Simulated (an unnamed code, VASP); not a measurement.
## C (Diamond): VASP beside the unnamed code

Aim: how closely do two programs agree when they are given the same cell, functional and k mesh? The structure shown is the end of the unnamed-code relaxation below. Other levels of theory on this material are compared in a session of their own.

Program: the unnamed code. Level of theory: plane waves, with VASP 6.6.1 beside it; LDA. Results are calculated unless marked as measured.

## (1) Set-up

Symmetry: R-3m, No. 166, trigonal system. The conventional cell has a = 2.597 Å, b = 2.597 Å, c = 6.091 Å, α = 90.00°, β = 90.00°, γ = 120.00°. Nearest to C lie 4 C at 1.53 to 1.58 Å.

Structure file:

```cif
data_structure
_symmetry_space_group_name_H-M 'R-3m:H'
_symmetry_Int_Tables_number 166
_cell_length_a 2.5970
_cell_length_b 2.5970
_cell_length_c 6.0912
_cell_angle_alpha 90.000
_cell_angle_beta 90.000
_cell_angle_gamma 120.000
_cell_volume 35.58
loop_
_atom_site_label
_atom_site_type_symbol
_atom_site_symmetry_multiplicity
_atom_site_Wyckoff_symbol
_atom_site_fract_x
_atom_site_fract_y
_atom_site_fract_z
_atom_site_occupancy
C1 C 6 c 0.33333 0.66667 0.04141 1
```

## (2) the unnamed code: relaxation, LDA

The unnamed code runs on its PAW soft_1 files.

This run makes the geometry at which the two programs are then compared.

Input file input.yaml:

```yaml
crystal:
  lattice:
    - [-0.0508560061, 1.7855066109, 1.7855066109]
    - [1.7855066109, -0.0508560061, 1.7855066109]
    - [1.7855066109, 1.7855066109, -0.0508560061]
  atoms:
    - { symbol: C, position: [0.4997764945, 0.4997764945, 0.4997764945] }
    - { symbol: C, position: [0.7502235055, 0.7502235055, 0.7502235055] }
  conventional_axes: [[-1, 1, 0], [0, -1, 1], [1, 1, 1]]
kpoints:
  mp_grid: { grid: [12, 12, 12] }
hamiltonian:
  xc: lda
  pseudopotentials: { kind: paw, paw: { folder: soft_1 }, xc_functional: pbe }
scf:
  occupations: { method: fixed }
output:
  forces: true
  stress: true
  eigenvalues: true
relax:
  adjacent_minimum: "off"
  f_tol: 0.001
  max_steps: 60
  cell: { stress_tol: 0.01, fix: [a, b, gamma] }
```

On the command line:

```sh
dft run input.yaml --threads 4 --pin off --max-ram 10240MiB --backend cpu --events-out ev --progress --plain --runs-dir out
```

Numbers of over 12 decimals in the logs are rounded to 6 here.

Output:

```text
Engine: dft, aarch64-unknown-linux-gnu
Pseudopotentials: kind: paw
Pseudopotential: C, paw, valence charge 4, recommended cutoff 420 eV (normal), soft_1/C.paw
Functional definition: SPW92
  exchange = slater_x
  correlation = pw_c
Crystal: 2 atoms, lattice volume = 11.871 Å³
Basis set: ecut = 420 eV, 253 PW (Γ)
Bands: 8, of which v1, the nominal top of the filled ones, is band 4 counted from 1 (3 counted from 0)
Symmetry: 12 space group operations
Space group: R-3m (ITA 166), of the structure as read, at distance tolerance 2.3e-5 Å
k-points: 189 of 1728
Non-local potential: C, projectors of the file, l = 0: 2, l = 1: 2, l = 2: 1
PAW form: soft (Blöchl's): semilocal exchange-correlation on the pseudo side does not see the compensation charge
PAW frozen core: C, regenerated for the run's functional, and the local potential with it (the file was generated under x = pbe(κ = 0.804, μ = 0.219515), c = pbe(β = 0.066725))
PAW one-centre angular grid: C, 110 points (default); XC on 64 Gauss nodes
Initial density: superposition of atomic densities (chi_scale 0.1, normalization cell)
Initial wavefunctions: pseudopotential atomic-orbital guess
Functional: x = slater, c = lda
SCF iter   1: F=—  HF=-486.456491 eV  |F-HF|=—  |Δ(HF+E_count)|=         —  Δρ=1.29e-1  dr2=1.42e0  ethr=3.10e-3  ⟨swp⟩=3.8  Hψ=8612  notcnv=0  defer=343
preconditioner: auto → none  [insulator: Δε(μ)=4.653 eV  Ē_g=18.862 eV  n_scr=0 (ndim 8)  ℏωp=30.5 eV  f_vac=0.000  ε∞_Penn≈3.6]
SCF iter   2: F=—  HF=-485.921881 eV  |F-HF|=—  |Δ(HF+E_count)|=   5.35e-1  Δρ=5.00e-2  dr2=1.82e-1  ethr=3.10e-3  ⟨swp⟩=2.7  Hψ=4092  notcnv=0  defer=302
SCF iter   3: F=—  HF=-485.858502 eV  |F-HF|=—  |Δ(HF+E_count)|=   6.34e-2  Δρ=5.50e-3  dr2=1.10e-3  ethr=2.27e-3  ⟨swp⟩=2.8  Hψ=2653  notcnv=0  defer=358
SCF iter   4: F=—  HF=-485.858531 eV  |F-HF|=—  |Δ(HF+E_count)|=   2.97e-5  Δρ=1.12e-4  dr2=3.80e-7  ethr=1.37e-5  ⟨swp⟩=2.4  Hψ=2115  notcnv=0  defer=373
SCF iter   5: F=—  HF=-485.858534 eV  |F-HF|=—  |Δ(HF+E_count)|=   3.15e-6  Δρ=4.32e-5  dr2=5.25e-8  ethr=1.25e-9  ⟨swp⟩=6.4  Hψ=7958  notcnv=0
SCF iter   6: F=-485.858534 eV  HF=-485.858534 eV  |F-HF|=1.59e-9  |Δ(HF+E_count)|=   7.54e-9  Δρ=8.22e-6  dr2=2.95e-9  ethr=6.57e-10  ⟨swp⟩=2.0  Hψ=5088  notcnv=0
SCF 1 converged in 6 iterations: F = -485.858534 eV  dr2 = 2.95e-9
  greatest PAW one-centre occupation: 0.632 electrons in one spin orbital (limit 2), on the C atom at site 1 (counted from 0), in its partial waves of l = 0
relax step   1: F+E_penalty+E_count = -485.85853439 eV  Δ(F+E_penalty+E_count) = +0.000e0 eV  max|allowed force component| = 3.588e-3 eV/Å  Δτ_max = 0.0000 Å  P = -29.753 GPa  Ω = 11.871 Å³  fix = [a, b, gamma]  reactions: a -44.094, b -44.094 GPa  (6 SCF iters, dr2 threshold 1.00e-7 eV, accepted)
[... from here on, the SCF cycles and remarks between the steps are left out ...]
relax step   2: F+E_penalty+E_count = -485.85862330 eV  Δ(F+E_penalty+E_count) = -8.891e-5 eV  max|allowed force component| = 8.918e-3 eV/Å  Δτ_max = 0.0004 Å  P = -29.398 GPa  Ω = 11.860 Å³  energy of the carried Pulay correction = +5.376e-5 eV  fix = [a, b, gamma]  reactions: a -44.078, b -44.078 GPa  (3 SCF iters, dr2 threshold 2.00e-7 eV, accepted)
relax step   3: F+E_penalty+E_count = -485.85862216 eV  Δ(F+E_penalty+E_count) = +1.143e-6 eV  max|allowed force component| = 4.560e-3 eV/Å  Δτ_max = 0.0001 Å  P = -29.415 GPa  Ω = 11.860 Å³  energy of the carried Pulay correction = +5.041e-5 eV  fix = [a, b, gamma]  reactions: a -44.079, b -44.079 GPa  (3 SCF iters, dr2 threshold 4.97e-9 eV, accepted)
relax step   4: F+E_penalty+E_count = -485.85862491 eV  Δ(F+E_penalty+E_count) = -2.755e-6 eV  max|allowed force component| = 4.268e-4 eV/Å  Δτ_max = 0.0001 Å  P = -29.397 GPa  Ω = 11.860 Å³  energy of the carried Pulay correction = +5.223e-5 eV  fix = [a, b, gamma]  reactions: a -44.079, b -44.079 GPa  (2 SCF iters, dr2 threshold 1.88e-8 eV, accepted)
relax step   5: F+E_penalty+E_count = -485.85862648 eV  Δ(F+E_penalty+E_count) = -1.570e-6 eV  max|allowed force component| = 8.634e-5 eV/Å  Δτ_max = 0.0000 Å  P = -29.385 GPa  Ω = 11.860 Å³  energy of the carried Pulay correction = +5.377e-5 eV  fix = [a, b, gamma]  reactions: a -44.079, b -44.079 GPa  (3 SCF iters, dr2 threshold 2.77e-9 eV, accepted)
relax step   6: F+E_penalty+E_count = -485.85859575 eV  Δ(F+E_penalty+E_count) = +3.073e-5 eV  max|allowed force component| = 5.305e-5 eV/Å  Δτ_max = 0.0000 Å  P = -29.391 GPa  Ω = 11.860 Å³  fix = [a, b, gamma]  reactions: a -44.072, b -44.072 GPa  stress off target by 3.13e-2 GPa on what of the cell is left free  SCF on the basis re-selected at this cell (its energy is not comparable with the rows above)  (3 SCF iters)
relax step   7: F+E_penalty+E_count = -485.85859744 eV  Δ(F+E_penalty+E_count) = -1.697e-6 eV  max|allowed force component| = 2.571e-4 eV/Å  Δτ_max = 0.0000 Å  P = -29.380 GPa  Ω = 11.859 Å³  energy of the carried Pulay correction = +1.668e-6 eV  fix = [a, b, gamma]  reactions: a -44.071, b -44.071 GPa  (2 SCF iters, dr2 threshold 2.45e-9 eV, accepted)
relax step   8: F+E_penalty+E_count = -485.85859744 eV  Δ(F+E_penalty+E_count) = -1.158e-10 eV  max|allowed force component| = 2.484e-4 eV/Å  Δτ_max = 0.0000 Å  P = -29.380 GPa  Ω = 11.859 Å³  fix = [a, b, gamma]  reactions: a -44.071, b -44.071 GPa  stress off target by 2.03e-3 GPa on what of the cell is left free  SCF on the basis re-selected at this cell (its energy is not comparable with the rows above)  (4 SCF iters)
basis re-selected at this cell: Δ(F+E_penalty+E_count) = -1.158e-10 eV, ΔP = +0.000 GPa vs the last step (what re-selecting the basis moved, of the pressure what is left beyond the Pulay correction that the steps carried, after the strain that the cell walked since its last selection, with what the two solves' SCF thresholds leave and, on support functions, any second-order correction that the steps lacked; it is no  [...]
SCF converged after 4 iterations
Free energy (F): -485.858597 eV
Harris-Foulkes:  -485.858597 eV  (|F-HF|=5.68e-14)
Internal energy: -485.858597 eV  (E = F + TS)
E sigma→0 (E₀):  -485.858597 eV
Fermi energy:    12.301769 eV
--- Per-component energies (eV) ---
  E_band       = 29.307467
  E_kinetic    = 176.637964
  E_local      = -115.756054  (includes V_loc(G=0)·N_el)
  E_nonlocal   = 47.434955
  E_hartree    = 26.956076
  E_xc         = -93.898045
  E_vxc        = -116.225358  (∫ρ·V_xc dr)
  E_paw        = -184.648458  (= ΣΔE_a)
  E_vpaw       = -16.696226  (= ΣTr[D̂ρ^β])
  E_aug_tail   = 0.000032  (compensation charges beyond the density's cutoff)
  E_ewald      = -342.710733
  E_core_change = 0.125665  (= ΣΔE_core)
  E_smearing   = -0.000000  (= −TS)
  E_closure    = -0.000000  (closes the sum)
  Σ components = -485.858597   (vs F -485.858597, Δ=0.00e0)
--- Forces (eV/Å), atoms counted from 1 ---
  atom   1  C      0.00024842     0.00024842     0.00024842
  atom   2  C     -0.00024842    -0.00024842    -0.00024842
  max |Σ_I F_I| component: 3.70e-17 eV/Å
--- Stress (GPa, compression-positive) ---
      -29.380057      14.691043      14.691043
       14.691043     -29.380057      14.691043
       14.691043      14.691043     -29.380057
  P = ⅓ Tr σ = -29.3801 GPa (-293.801 kbar)
--- Band table (eV; the first three rows and the last of 189) ---
  k-point 0: bands = ["-8.4527", "12.2953", "12.2953", "12.3018", "17.3242", "17.3242", "18.3798", "24.9828"]
  k-point 1: bands = ["-8.2701", "11.0502", "12.0064", "12.0217", "17.7156", "18.0508", "18.8206", "25.1236"]
  k-point 2: bands = ["-7.7246", "8.5618", "11.3804", "11.3911", "18.5782", "19.0670", "19.8278", "25.5410"]
  k-point 188: bands = ["-2.2472", "-0.6153", "9.2456", "9.2456", "19.7528", "20.2517", "20.2517", "27.1423"]
--- Relaxed structure (6 steps of the walk, 6 accepted, 2 SCFs on fresh bases) ---
  F+E_penalty+E_count = -485.85859744 eV   max|allowed force component| = 2.484e-4 eV/Å   (the final SCF, on the basis selected at the relaxed cell)
  cell:  # Å, volume = 11.8593 Å³
    - [-0.051994, 1.784369, 1.784369]
    - [1.784369, -0.051994, 1.784369]
    - [1.784369, 1.784369, -0.051994]
  atoms:
    - { symbol: C, position: [0.499746, 0.499746, 0.499746] }
    - { symbol: C, position: [0.750254, 0.750254, 0.750254] }
```

It took 4.7 s on 4 threads of Arm Neoverse N1, shared host; peak memory 0.27 GiB.

Reading the cycles: dr2 is the Hartree energy of the density residual (eV), the measure of convergence; HF is the Harris–Foulkes estimate of the energy, which meets the free energy F at convergence.

## (3) VASP: single point, LDA

The same cell, functional (in two slightly different forms) and mesh now go to VASP, with its own data sets.

Lines of VASP's logs that name or quote its potential files are left out.

Input file INCAR:

```
SYSTEM = C
PREC = Accurate
ENCUT = 600
EDIFF = 1E-06
NELM = 120
ISMEAR = 0
SIGMA = 0.01
LREAL = .FALSE.
ALGO = Normal
GGA = PW92
NBANDS = 10
LORBIT = 11
LWAVE = .FALSE.
LCHARG = .FALSE.
ISIF = 2
LASPH = .TRUE.
GGA_COMPAT = .FALSE.
EFERMI = MIDGAP
KPAR = 2
```

Input file POSCAR:

```
C
1.0
   -0.0519935069      1.7843691101      1.7843691101
    1.7843691101     -0.0519935069      1.7843691101
    1.7843691101      1.7843691101     -0.0519935069
C
2
Direct
    0.4997464188      0.4997464188      0.4997464188
    0.7502535812      0.7502535812      0.7502535812
```

Input file KPOINTS:

```
Automatic mesh
0
Gamma
12 12 12
0 0 0
```

Potentials, in the order of the species: C (LDA family, release 64).

On the command line:

```sh
mpirun -np 2 vasp_std
```

Output:

```text
[banner, memory and clock lines left out]
running    2 mpi-ranks, on    1 nodes
 distrk:  each k-point on    1 cores,    2 groups
 distr:  one band on    1 cores,    1 groups

 POSCAR found type information on POSCAR C
 POSCAR found :  1 types and       2 ions
|                                                                             |
|               ----> ADVICE to this user running VASP <----                  |
|                                                                             |
|     You enforced a specific xc type in the INCAR file but a different       |
|     [... a line on the potential file left out ...]
|     I HOPE YOU KNOW WHAT YOU ARE DOING!                                     |
|                                                                             |

 LDA part: xc-table for (Slater(with rela. corr.)+PW92), standard interpolation
 POSCAR, INCAR and KPOINTS ok, starting setup
 FFT: planning ... GRIDC
 FFT: planning ... GRID_SOFT
 FFT: planning ... GRID
 WAVECAR not read
 entering main loop
       N       E                     dE             d eps       ncg     rms          rms(c)
DAV:   1     0.909654997500E+00    0.90965E+00   -0.52004E+03  3940   0.854E+02
DAV:   2    -0.204499077054E+02   -0.21360E+02   -0.20443E+02  5152   0.136E+02
DAV:   3    -0.208656912937E+02   -0.41578E+00   -0.41493E+00  4478   0.156E+01
DAV:   4    -0.208666536436E+02   -0.96235E-03   -0.96230E-03  4108   0.904E-01
DAV:   5    -0.208666551379E+02   -0.14943E-05   -0.14943E-05  4298   0.345E-02    0.536E+00
DAV:   6    -0.203371921927E+02    0.52946E+00   -0.30374E-01  3950   0.403E+00    0.310E+00
DAV:   7    -0.201511687780E+02    0.18602E+00   -0.36116E-01  4124   0.440E+00    0.648E-01
DAV:   8    -0.201508609519E+02    0.30783E-03   -0.82461E-03  4052   0.804E-01    0.282E-02
DAV:   9    -0.201508497296E+02    0.11222E-04   -0.40211E-05  4332   0.552E-02    0.205E-02
DAV:  10    -0.201508512436E+02   -0.15140E-05   -0.27520E-06  4146   0.147E-02    0.398E-03
DAV:  11    -0.201508512475E+02   -0.39124E-08   -0.18009E-07  2126   0.393E-03
   1 F= -.20150851E+02 E0= -.20150851E+02  d E =0.000000E+00
```

Parts of OUTCAR (step 3):

```text
ion  position               nearest neighbor table
   1  0.500  0.500  0.500-   2 1.53   2 1.58   2 1.58   2 1.58
   2  0.750  0.750  0.750-   1 1.53   1 1.58   1 1.58   1 1.58

  LATTYP: Found a trigonal (rhomboedric) cell.
 ALAT       =     2.5240145734
 COS(alpha) =     0.4706618806

 Subroutine GETGRP returns: Found 12 space group operations
 (whereof  6 operations were pure point group operations)

The static configuration has the point symmetry C_3v.
 The point group associated with its full space group is D_3d.

 Found    189 irreducible k-points:

   k-points           NKPTS =    189   k-points in BZ     NKDIM =    189   number of bands    NBANDS=     10

   dimension x,y,z NGX =    20 NGY =   20 NGZ =   20
   dimension x,y,z NGXF=    40 NGYF=   40 NGZF=   40

   ENCUT  =  600.0 eV  44.10 Ry    6.64 a.u.   5.04  5.04  5.04*2*pi/ulx,y,z

   NELECT =       8.0000    total number of electrons

 k-points in reciprocal lattice and weights: Automatic mesh
   0.00000000  0.00000000  0.00000000       0.001
   0.08333333  0.00000000  0.00000000       0.003
   0.16666667  0.00000000  0.00000000       0.003
   0.25000000  0.00000000  0.00000000       0.003
   0.33333333  0.00000000  0.00000000       0.003
   0.41666667  0.00000000  0.00000000       0.003
   0.50000000  0.00000000  0.00000000       0.002
   0.08333333  0.08333333  0.00000000       0.003
   0.16666667  0.08333333  0.00000000       0.007
[...]
-0.41666667  0.50000000  0.41666667       0.003
   0.50000000  0.50000000  0.50000000       0.001

 average (electrostatic) potential at core
       1 -50.1699       2 -50.1699

 E-fermi :  11.0378

 k-point     1 :       0.0000    0.0000    0.0000
  band No.  band energies     occupation
      1     -11.6629      2.00000
      2       9.0661      2.00000
      3       9.0661      2.00000
      4       9.0711      2.00000
      5      14.0975      0.00000
      6      14.0975      0.00000
      7      15.1566      0.00000
      8      21.8235      0.00000
      9      27.5591      0.00000
    ...

 k-point     2 :       0.0833    0.0000    0.0000
  band No.  band energies     occupation
      1     -11.4804      2.00000
      2       7.8206      2.00000
      3       8.7773      2.00000
      4       8.7911      2.00000
      5      14.4892      0.00000
      6      14.8253      0.00000
      7      15.5966      0.00000
      8      21.9623      0.00000
      9      27.8367      0.00000
    ...

 k-point     3 :       0.1667    0.0000    0.0000
  band No.  band energies     occupation
      1     -10.9355      2.00000
      2       5.3343      2.00000
      3       8.1527      2.00000
      4       8.1620      2.00000
      5      15.3516      0.00000
      6      15.8457      0.00000
      7      16.6042      0.00000
      8      22.3733      0.00000
      9      28.4295      0.00000
    ...

  Total       -2.1746059     -2.1746059     -2.1746059      1.0923181      1.0923181      1.0923181
  in kB     -293.7875640   -293.7875640   -293.7875640    147.5713233    147.5713233    147.5713233
  external PRESSURE =    -293.7875640 kB  Pullay stress =       0.0000000 kB

  energy-cutoff  :      600.00
  volume of cell :       11.86
      direct lattice vectors                 reciprocal lattice vectors
    -0.051993507  1.784369110  1.784369110    -0.268251879  0.276302879  0.276302879
     1.784369110 -0.051993507  1.784369110     0.276302879 -0.268251879  0.276302879
     1.784369110  1.784369110 -0.051993507     0.276302879  0.276302879 -0.268251879

 POSITION                                       TOTAL-FORCE (eV/Angst)
 -----------------------------------------------------------------------------------
      1.75748      1.75748      1.75748        -0.006616     -0.006616     -0.006616
      2.63845      2.63845      2.63845         0.006616      0.006616      0.006616
 -----------------------------------------------------------------------------------
    total drift:                               -0.000000     -0.000000      0.000000

  FREE ENERGIE OF THE ION-ELECTRON SYSTEM (eV)
  ---------------------------------------------------
  free  energy   TOTEN  =       -20.1508512475 eV

  energy  without entropy=      -20.1508512475  energy(sigma->0) =      -20.15085125

 total charge
# of ion       s       p       d       tot
------------------------------------------
    1        0.810   1.709   0.000   2.520
    2        0.810   1.709   0.000   2.520
--------------------------------------------------
tot          1.621   3.419   0.000   5.039

[... 3 further parts left out ...]
```

The run ends at a pressure of -29.38 GPa, with forces up to 0.011 eV/Å.

## (4) Differences

Known differences besides the potentials themselves: fixed occupations in the unnamed code, narrow Gaussian smearing in VASP; the cutoff is 420 eV in the unnamed code and 600 eV in VASP; VASP's log shows a relativistic correction to its local exchange, the unnamed code's none; the unnamed code's pressure holds a Pulay correction, VASP's none. Total energies have different zeros and are not compared.

The two programs side by side:

```
              quantity  unnamed   VASP  difference
        pressure (GPa)  -29.38  -29.38        0.00
gap on the k mesh (eV)   3.937   3.933      +0.003
```

The largest component of a force difference here is 7 meV/Å. A gap on the mesh is an upper bound, since the band edges may lie between its points.

## (5) What came out

| Quantity | Value |
| --- | --- |
| difference in gap on the k mesh (single point, LDA) | 0.0032 eV |
| r.m.s. force difference (single point, LDA) | 6.9 meV/Å |

**Reading.** The r.m.s. force difference is 6.9 meV/Å (single point, LDA), within the 12 meV/Å picked in this series as the mark of a large difference. 5 further pairs of this series are not shown here. Such differences can come from data sets, numerical settings and the points named under the comparisons, not from the functional's error against experiment.

[Lines on the potential files, build, host, timing and source positions are cut from VASP's logs without a mark.]

[Logs are printed without paths, hosts, clocks, repeated set-up lines and the standing remarks that a program may print on its own settings, such as how far it seeks lower states.]

[Hosts, paths, dates, database ids (printed as entryN), source tags and the programs' standing remarks are cut or masked in the printed files.]

[VASP runs that did not converge can be left out without a line of their own.]
